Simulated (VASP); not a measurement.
# RbVF3 (Pm-3m) in VASP: further runs

Runs on RbVF3. Level: r2SCAN. Tasks: single point.

All numbers are computed with VASP 6.6.1; they aren't measurements. Logs are shortened: lines on timing, memory, paths and dates and some standing lists are left out, and cuts for length are marked.

## 1. The cell of the first run

The structure is cubic, space group Pm-3m (No. 221). The conventional cell has a = 4.136 Å, b = 4.136 Å, c = 4.136 Å, α = 90.00°, β = 90.00°, γ = 90.00°. Within 3.9 Å of Rb (site symmetry m-3m) lie 12 F at 2.92 Å and 8 V at 3.58 Å. V (site symmetry m-3m) has 6 F at 2.07 Å within 2.7 Å. F (site symmetry 4/mmm) has 2 V at 2.07 Å within 2.7 Å.

## 2. Single point, r2SCAN, collinear spin, ferromagnetic start (volume scaled by 0.97)

File POSCAR:

```
RbVF3
1.0
    4.1357344580      0.0000000000      0.0000000000
    0.0000000000      4.1357344580      0.0000000000
    0.0000000000      0.0000000000      4.1357344580
Rb V F
1 1 3
Direct
    0.0000000000      0.0000000000      0.0000000000
    0.5000000000      0.5000000000      0.5000000000
    0.5000000000      0.5000000000      0.0000000000
    0.0000000000      0.5000000000      0.5000000000
    0.5000000000      0.0000000000      0.5000000000
```

File INCAR.step1:

```
SYSTEM = RbVF3
ALGO = Normal
EDIFF = 1E-4
ENCUT = 520
GGA = PE
ISMEAR = 0
ISPIN = 2
LASPH = .TRUE.
LCHARG = .FALSE.
LMAXMIX = 4
LREAL = .FALSE.
LWAVE = .TRUE.
MAGMOM = 0 2.5 0 0 0
NBANDS = 34
NELM = 150
PREC = Accurate
SIGMA = 0.02
```

File INCAR.step2:

```
SYSTEM = RbVF3
ALGO = Normal
EDIFF = 1E-6
ENCUT = 520
ISIF = 2
ISMEAR = 0
ISPIN = 2
ISTART = 1
LASPH = .TRUE.
LCHARG = .FALSE.
LMAXMIX = 4
LMIXTAU = .TRUE.
LORBIT = 11
LREAL = .FALSE.
LWAVE = .FALSE.
MAGMOM = 0 2.5 0 0 0
METAGGA = R2SCAN
NBANDS = 34
NELM = 150
PREC = Accurate
SIGMA = 0.02
```

File KPOINTS:

```
k-points
0
G
  8 8 8
  0 0 0
```

Potentials or basis: VASP PAW PBE potentials, release 64 (Rb_sv, V_sv, F).

Launch:

```sh
$ cat potpaw_PBE.64/Rb_sv/POTCAR potpaw_PBE.64/V_sv/POTCAR potpaw_PBE.64/F/POTCAR > POTCAR
$ cp INCAR.step1 INCAR
$ mpirun -np 1 vasp_std > vasp.out
$ cp INCAR.step2 INCAR
$ mpirun -np 1 vasp_std > vasp.out
```

OUTCAR:

```text
SYSTEM = RbVF3
   EDIFF = 1E-6
   ENCUT = 520
   ISIF = 2
   ISMEAR = 0
   ISPIN = 2
   ISTART = 1
   LASPH = .TRUE.
   LORBIT = 11
   LREAL = .FALSE.
   METAGGA = R2SCAN
   NELM = 150
   PREC = Accurate

 ion  position               nearest neighbor table
   1  0.000  0.000  0.000-   3 2.92   4 2.92   5 2.92   4 2.92   5 2.92   3 2.92   4 2.92   4 2.92
                             3 2.92   5 2.92   5 2.92   3 2.92   2 3.58   2 3.58   2 3.58   2 3.58
   2  0.500  0.500  0.500-   3 2.07   4 2.07   5 2.07   3 2.07   5 2.07   4 2.07   1 3.58   1 3.58
                             1 3.58   1 3.58   1 3.58   1 3.58   1 3.58   1 3.58
   3  0.500  0.500  0.000-   2 2.07   2 2.07   1 2.92   1 2.92   1 2.92   1 2.92
   4  0.000  0.500  0.500-   2 2.07   2 2.07   1 2.92   1 2.92   1 2.92   1 2.92
   5  0.500  0.000  0.500-   2 2.07   2 2.07   1 2.92   1 2.92   1 2.92   1 2.92

  LATTYP: Found a simple cubic cell.
 ALAT       =     4.1357344580

  Lattice vectors:

 A1 = (   4.1357344580,   0.0000000000,   0.0000000000)
 A2 = (   0.0000000000,   4.1357344580,   0.0000000000)
 A3 = (   0.0000000000,   0.0000000000,   4.1357344580)

Analysis of symmetry for initial positions (statically):
=====================================================================
 Subroutine PRICEL returns:
 Original cell was already a primitive cell.

 Routine SETGRP: Setting up the symmetry group for a
 simple cubic supercell.

 Subroutine GETGRP returns: Found 48 space group operations
 (whereof 48 operations were pure point group operations)
 out of a pool of 48 trial point group operations.

The static configuration has the point symmetry O_h .

Analysis of symmetry for dynamics (positions and initial velocities):
=====================================================================
 Subroutine PRICEL returns:
 Original cell was already a primitive cell.

 Routine SETGRP: Setting up the symmetry group for a
 simple cubic supercell.

 Subroutine GETGRP returns: Found 48 space group operations
 (whereof 48 operations were pure point group operations)
 out of a pool of 48 trial point group operations.

The dynamic configuration has the point symmetry O_h .

Analysis of structural, dynamic, and magnetic symmetry:
=====================================================================
 Subroutine PRICEL returns:
 Original cell was already a primitive cell.

 Routine SETGRP: Setting up the symmetry group for a
 simple cubic supercell.

 Subroutine GETGRP returns: Found 48 space group operations
 (whereof 48 operations were pure point group operations)
[... 140 lines left out ...]
 Gauss-broadening in eV      SIGMA  =   0.02
  energy-cutoff  :      520.00
  volume of cell :       70.74
 maximum number of plane-waves:      1935
 NGX is ok and might be reduce to    32
   NGX = 15   NGY = 15   NGZ = 15

 number of electron      43.0000013 magnetization       2.9999995

 Free energy of the ion-electron system (eV)
  ---------------------------------------------------
  ext. energy  EPLUGINS =         0.00000000
  ---------------------------------------------------
  free energy    TOTEN  =       -52.72777512 eV

  energy without entropy =      -52.72777512  energy(sigma->0) =      -52.72777512

 E-fermi :   4.6355     XC(G=0): -10.5838

 val. band max:        4.5136413946   @ k =   0.5000   0.5000   0.5000
 cond. band min:       6.5189053665   @ k =   0.0000   0.0000   0.0000
 fundamental gap:      2.0052639719
 Fermi energy:         4.6355080768

 spin component 1

 k-point     1 :       0.0000    0.0000    0.0000
  band No.  band energies     occupation
      1     -62.7472      1.00000
      2     -35.6645      1.00000
      3     -35.6644      1.00000
      4     -35.6642      1.00000
      5     -24.3201      1.00000
      6     -22.4304      1.00000
[... 853 lines left out ...]
     32      14.4721      0.00000
     33      15.2313      0.00000

 [... further k-points ...]

 spin component 2

 k-point     1 :       0.0000    0.0000    0.0000
  band No.  band energies     occupation
      1     -59.6039      1.00000
      2     -32.4605      1.00000
      3     -32.4604      1.00000
      4     -32.4604      1.00000
      5     -24.3142      1.00000
      6     -22.3594      1.00000
[... 853 lines left out ...]
     32      14.5976      0.00000
     33      15.6791      0.00000

 [... further k-points ...]

 [bands above 33 left out]

------------------------ aborting loop because EDIFF is reached ----------------------------------------

  FORCE on cell =-STRESS in cart. coord.  units (eV):
  Direction    XX          YY          ZZ          XY          YZ          ZX
  --------------------------------------------------------------------------------------
  -------------------------------------------------------------------------------------
  Total        1.2737366      1.2737366      1.2737366      0.0000000      0.0000000      0.0000000
  in kB       28.8491002     28.8491002     28.8491002      0.0000000      0.0000000      0.0000000
  external PRESSURE =      28.8491002 kB  Pullay stress =       0.0000000 kB

 VOLUME and BASIS-vectors are now :
 -----------------------------------------------------------------------------
  energy-cutoff  :      520.00
  volume of cell :       70.74
      direct lattice vectors                 reciprocal lattice vectors
     4.135734458  0.000000000  0.000000000     0.241795021  0.000000000  0.000000000
     0.000000000  4.135734458  0.000000000     0.000000000  0.241795021  0.000000000
     0.000000000  0.000000000  4.135734458     0.000000000  0.000000000  0.241795021

 POSITION                                       TOTAL-FORCE (eV/Angst)
 -----------------------------------------------------------------------------------
      0.00000      0.00000      0.00000         0.000000      0.000000      0.000000
      2.06787      2.06787      2.06787         0.000000      0.000000      0.000000
      2.06787      2.06787      0.00000         0.000000      0.000000      0.000000
      0.00000      2.06787      2.06787         0.000000      0.000000      0.000000
      2.06787      0.00000      2.06787         0.000000      0.000000      0.000000
 -----------------------------------------------------------------------------------
    total drift:                                0.000000     -0.000000     -0.000000

  FREE ENERGIE OF THE ION-ELECTRON SYSTEM (eV)
  ---------------------------------------------------
  free  energy   TOTEN  =       -52.7277751170 eV

  energy  without entropy=      -52.7277751170  energy(sigma->0) =      -52.72777512

 total charge

# of ion       s       p       d       tot
------------------------------------------
    1        1.941   5.419   0.026   7.386
    2        2.123   6.114   3.131  11.368
    3        1.735   4.414   0.000   6.149
    4        1.735   4.414   0.000   6.149
    5        1.735   4.414   0.000   6.149
--------------------------------------------------
tot          9.267  24.776   3.158  37.201

 magnetization (x)

# of ion       s       p       d       tot
------------------------------------------
    1       -0.000  -0.000   0.002   0.002
    2        0.013   0.011   2.670   2.694
    3        0.000   0.024   0.000   0.025
    4        0.000   0.024   0.000   0.025
    5        0.000   0.024   0.000   0.025
--------------------------------------------------
tot          0.014   0.084   2.672   2.770
```

OUTCAR.step1:

```text
SYSTEM = RbVF3
   EDIFF = 1E-4
   ENCUT = 520
   GGA = PE
   ISMEAR = 0
[... 1986 lines left out ...]
      2.06787      2.06787      2.06787         0.000000      0.000000      0.000000
      2.06787      2.06787      0.00000         0.000000      0.000000      0.000000
      0.00000      2.06787      2.06787         0.000000      0.000000      0.000000
      2.06787      0.00000      2.06787         0.000000      0.000000      0.000000
 -----------------------------------------------------------------------------------
    total drift:                                0.000000     -0.000000     -0.000000

  FREE ENERGIE OF THE ION-ELECTRON SYSTEM (eV)
  ---------------------------------------------------
  free  energy   TOTEN  =       -28.3892746908 eV

  energy  without entropy=      -28.3892746908  energy(sigma->0) =      -28.38927469
```

OSZICAR.step1:

```text
N       E                     dE             d eps       ncg     rms          rms(c)
DAV:   1     0.426355713657E+03    0.42636E+03   -0.24214E+04  4768   0.128E+03
DAV:   2    -0.748374574786E+01   -0.43384E+03   -0.41770E+03  5366   0.377E+02
DAV:   3    -0.300077470010E+02   -0.22524E+02   -0.22324E+02  5700   0.921E+01
DAV:   4    -0.304914127851E+02   -0.48367E+00   -0.48231E+00  6750   0.115E+01
DAV:   5    -0.304970599425E+02   -0.56472E-02   -0.56456E-02  5636   0.111E+00    0.164E+01
DAV:   6    -0.282185644689E+02    0.22785E+01   -0.99064E+00  5280   0.261E+01    0.809E+00
DAV:   7    -0.283628996537E+02   -0.14434E+00   -0.10303E+00  5278   0.765E+00    0.623E+00
DAV:   8    -0.283641322009E+02   -0.12325E-02   -0.12502E-01  5522   0.268E+00    0.284E+00
DAV:   9    -0.283834096509E+02   -0.19277E-01   -0.31128E-02  5458   0.146E+00    0.917E-01
DAV:  10    -0.283889544303E+02   -0.55448E-02   -0.43194E-03  5476   0.418E-01    0.158E-01
DAV:  11    -0.283890637531E+02   -0.10932E-03   -0.35667E-04  4948   0.134E-01    0.741E-02
DAV:  12    -0.283892326292E+02   -0.16888E-03   -0.25910E-04  4996   0.102E-01    0.340E-02
DAV:  13    -0.283892746908E+02   -0.42062E-04   -0.28270E-05  3548   0.374E-02
   1 F= -.28389275E+02 E0= -.28389275E+02  d E =-.638007E-55  mag=     3.0000
```

It took 6.2 min on 1 thread of AMD EPYC 7R43 (Zen 3), shared host; peak memory 0.27 GiB.

What came out:

* Free energy: -52.7278 eV
* Pressure: 2.9 GPa
* Band gap on the k mesh: 2.01 eV, indirect (least direct gap 2.36 eV)
* Net moment: 3.00 μB per cell
* Site moments: Rb +0.00; V +2.69; F +0.03 μB
* Valence electrons inside the program's atomic spheres: Rb 7.39; V 11.37; F 6.15

Caveat: the cell differs from its parent crystal (volume scaled by 0.97); the PAW data sets were made with another functional, which shifts forces and pressure a little.

## 3. Single point, r2SCAN, collinear spin, ferromagnetic start

This run uses another cell than the first one, of 14.59 Å³/atom, 1.031 times its volume.

POSCAR, as its differences from that of step 2:

```diff
@@ -2,5 +2,5 @@
 1.0
-    4.1357344580      0.0000000000      0.0000000000
-    0.0000000000      4.1357344580      0.0000000000
-    0.0000000000      0.0000000000      4.1357344580
+    4.1779387450      0.0000000000      0.0000000000
+    0.0000000000      4.1779387450      0.0000000000
+    0.0000000000      0.0000000000      4.1779387450
 Rb V F
```

File INCAR.step1:

```
PREC = Accurate
ENCUT = 520
ISMEAR = -5
SIGMA = 0.02
LREAL = False
LASPH = True
NELM = 150
ISPIN = 2
MAGMOM = 0 2.5 0 0 0
LMAXMIX = 4
GGA = PE
ALGO = Normal
EDIFF = 1E-4
LWAVE = True
LCHARG = False
```

File INCAR.step2:

```
PREC = Accurate
ENCUT = 520
EDIFF = 1E-6
ISMEAR = 0
SIGMA = 0.02
LREAL = False
LASPH = True
NELM = 150
ALGO = Normal
ISIF = 2
LWAVE = False
LCHARG = False
ISPIN = 2
MAGMOM = 0 2.5 0 0 0
LORBIT = 11
LMAXMIX = 4
METAGGA = R2SCAN
LMIXTAU = True
ISTART = 1
```

File KPOINTS:

```
regular mesh
0
Gamma
  8 8 8
```

Potentials or basis: VASP PAW PBE potentials, release 64 (Rb_sv, V_sv, F).

Launch:

```sh
$ cat potpaw_PBE.64/Rb_sv/POTCAR potpaw_PBE.64/V_sv/POTCAR potpaw_PBE.64/F/POTCAR > POTCAR
$ cp INCAR.step1 INCAR
$ mpirun -np 1 vasp_std > vasp.out
$ cp INCAR.step2 INCAR
$ mpirun -np 1 vasp_std > vasp.out
```

OUTCAR:

```text
PREC = Accurate
   ENCUT = 520
   EDIFF = 1E-6
   ISMEAR = 0
   LREAL = False
   LASPH = True
   NELM = 150
   ISIF = 2
   ISPIN = 2
   LORBIT = 11
   METAGGA = R2SCAN
   ISTART = 1

 ion  position               nearest neighbor table
   1  0.000  0.000  0.000-   3 2.95   4 2.95   5 2.95   4 2.95   5 2.95   3 2.95   4 2.95   4 2.95
                             3 2.95   5 2.95   5 2.95   3 2.95   2 3.62   2 3.62   2 3.62   2 3.62
   2  0.500  0.500  0.500-   3 2.09   4 2.09   5 2.09   3 2.09   5 2.09   4 2.09   1 3.62   1 3.62
                             1 3.62   1 3.62   1 3.62   1 3.62   1 3.62   1 3.62
   3  0.500  0.500  0.000-   2 2.09   2 2.09   1 2.95   1 2.95   1 2.95   1 2.95
   4  0.000  0.500  0.500-   2 2.09   2 2.09   1 2.95   1 2.95   1 2.95   1 2.95
   5  0.500  0.000  0.500-   2 2.09   2 2.09   1 2.95   1 2.95   1 2.95   1 2.95

  LATTYP: Found a simple cubic cell.
 ALAT       =     4.1779387450

  Lattice vectors:

 A1 = (   4.1779387450,   0.0000000000,   0.0000000000)
[... 1609 lines left out ...]
  --------------------------------------------------------------------------------------
  -------------------------------------------------------------------------------------
  Total        0.1494180      0.1494180      0.1494180      0.0000000      0.0000000     -0.0000000
  in kB        3.2826707      3.2826707      3.2826707      0.0000000      0.0000000     -0.0000000
  external PRESSURE =       3.2826707 kB  Pullay stress =       0.0000000 kB

 VOLUME and BASIS-vectors are now :
 -----------------------------------------------------------------------------
  energy-cutoff  :      520.00
  volume of cell :       72.93
      direct lattice vectors                 reciprocal lattice vectors
     4.177938745  0.000000000  0.000000000     0.239352480  0.000000000  0.000000000
     0.000000000  4.177938745  0.000000000     0.000000000  0.239352480  0.000000000
     0.000000000  0.000000000  4.177938745     0.000000000  0.000000000  0.239352480

 POSITION                                       TOTAL-FORCE (eV/Angst)
 -----------------------------------------------------------------------------------
      0.00000      0.00000      0.00000         0.000000      0.000000      0.000000
      2.08897      2.08897      2.08897         0.000000      0.000000      0.000000
      2.08897      2.08897      0.00000         0.000000      0.000000      0.000000
      0.00000      2.08897      2.08897         0.000000      0.000000      0.000000
      2.08897      0.00000      2.08897         0.000000      0.000000      0.000000
 -----------------------------------------------------------------------------------
    total drift:                                0.000000     -0.000000     -0.000000

  FREE ENERGIE OF THE ION-ELECTRON SYSTEM (eV)
  ---------------------------------------------------
  free  energy   TOTEN  =       -52.7526294159 eV

  energy  without entropy=      -52.7526294159  energy(sigma->0) =      -52.75262942

 total charge

# of ion       s       p       d       tot
------------------------------------------
    1        1.940   5.417   0.024   7.381
    2        2.117   6.104   3.108  11.330
    3        1.734   4.407   0.000   6.141
    4        1.734   4.407   0.000   6.141
    5        1.734   4.407   0.000   6.141
--------------------------------------------------
tot          9.259  24.744   3.132  37.135

 magnetization (x)

# of ion       s       p       d       tot
------------------------------------------
    1       -0.000  -0.000   0.002   0.001
    2        0.013   0.011   2.673   2.698
    3        0.000   0.023   0.000   0.023
    4        0.000   0.023   0.000   0.023
    5        0.000   0.023   0.000   0.023
--------------------------------------------------
tot          0.014   0.079   2.675   2.768
```

OUTCAR.step1:

```text
PREC = Accurate
   ENCUT = 520
   ISMEAR = -5
   LREAL = False
   LASPH = True
   NELM = 150
[... 1649 lines left out ...]
      2.08897      2.08897      0.00000         0.000000      0.000000      0.000000
      0.00000      2.08897      2.08897         0.000000      0.000000      0.000000
      2.08897      0.00000      2.08897         0.000000      0.000000      0.000000
 -----------------------------------------------------------------------------------
    total drift:                                0.000000     -0.000000     -0.000000

  FREE ENERGIE OF THE ION-ELECTRON SYSTEM (eV)
  ---------------------------------------------------
  free  energy   TOTEN  =       -28.4531997642 eV

  energy  without entropy=      -28.4531997642  energy(sigma->0) =      -28.45319976
```

Wall time 2.9 min (1 thread of Intel Xeon Platinum 8488C (Sapphire Rapids), shared host); peak memory 0.28 GiB.

What came out:

* Free energy: -52.7526 eV
* Pressure: 0.3 GPa
* Band gap on the k mesh: 2.01 eV, indirect (least direct gap 2.34 eV)
* Net moment: 3.00 μB per cell
* Site moments: Rb +0.00; V +2.70; F +0.02 μB
* Valence electrons inside the program's atomic spheres: Rb 7.38; V 11.33; F 6.14

Levels at points of the mesh, in eV from the valence-band top:
Spin up:
```tsv
k point	band 21	band 22	band 23	band 24	band 25	band 26
(0.00, 0.00, 0.00)	-1.08	-1.08	-1.08	2.01	2.01	2.06
(0.50, 0.00, 0.00)	-1.03	-0.43	-0.43	2.07	2.81	4.63
(0.50, 0.50, 0.00)	-0.43	-0.43	-0.01	2.33	4.03	5.58
(0.50, 0.50, 0.50)	0.00	0.00	0.00	4.04	4.04	5.04
```
Spin down:
| k point | band 18 | band 19 | band 20 | band 21 | band 22 | band 23 |
| --- | --- | --- | --- | --- | --- | --- |
| (0.00, 0.00, 0.00) | -6.11 | -6.11 | -6.11 | 2.56 | 2.95 | 2.95 |
| (0.50, 0.00, 0.00) | -6.56 | -6.35 | -6.35 | 3.14 | 3.34 | 3.74 |
| (0.50, 0.50, 0.00) | -6.40 | -6.40 | -5.89 | 3.56 | 3.65 | 3.65 |
| (0.50, 0.50, 0.50) | -5.87 | -5.87 | -5.87 | 4.26 | 4.26 | 4.26 |

Caveat: the PAW data sets were made with another functional, which shifts forces and pressure a little. A k mesh can miss the band edges.

(Continued in part 2 of 2.)
